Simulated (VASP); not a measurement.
ScZn, 2 atoms in the cell. It takes space group Pm-3m (No. 221, cubic). Conventional cell: a = 3.350 Å, b = 3.350 Å, c = 3.350 Å, α = 90.00°, β = 90.00°, γ = 90.00°. Sc (site symmetry m-3m) is surrounded by 8 Zn at 2.90 Å. Zn (site symmetry m-3m) is surrounded by 8 Sc at 2.90 Å. 

| Property | Result |
| --- | --- |
| Program | VASP 6.6.1 |
| Task | electric field gradients |
| Functional | PBE |
| Potentials or basis | VASP PAW PBE potentials, release 64 (Sc_sv, Zn) |
| Cutoff | 520 eV |
| k mesh | 10 × 10 × 10 |
| Occupations | fermi-dirac, width 0.03 eV |
| Spin | no spin polarisation |
| Dipole correction | no |
| Further INCAR settings | ALGO = Fast; EDIFF = 1e-08; NBANDS = 18 |

Potentials or basis: VASP PAW PBE potentials, release 64 (Sc_sv, Zn).

The run is started by

```bash
$ cat potpaw_PBE.64/Sc_sv/POTCAR potpaw_PBE.64/Zn/POTCAR > POTCAR
$ mpirun -np 1 vasp_std > vasp.out
```

Hardware: 1 thread of Intel(R) Xeon(R) Platinum 8488C (Sapphire Rapids), on a shared host.

Problem. How long does it take, and how much memory?

Solution. It took 33 s on 1 thread of Intel(R) Xeon(R) Platinum 8488C (Sapphire Rapids) (shared host), peak memory 0.17 GiB. Counts: scf iterations 20, k points 56.
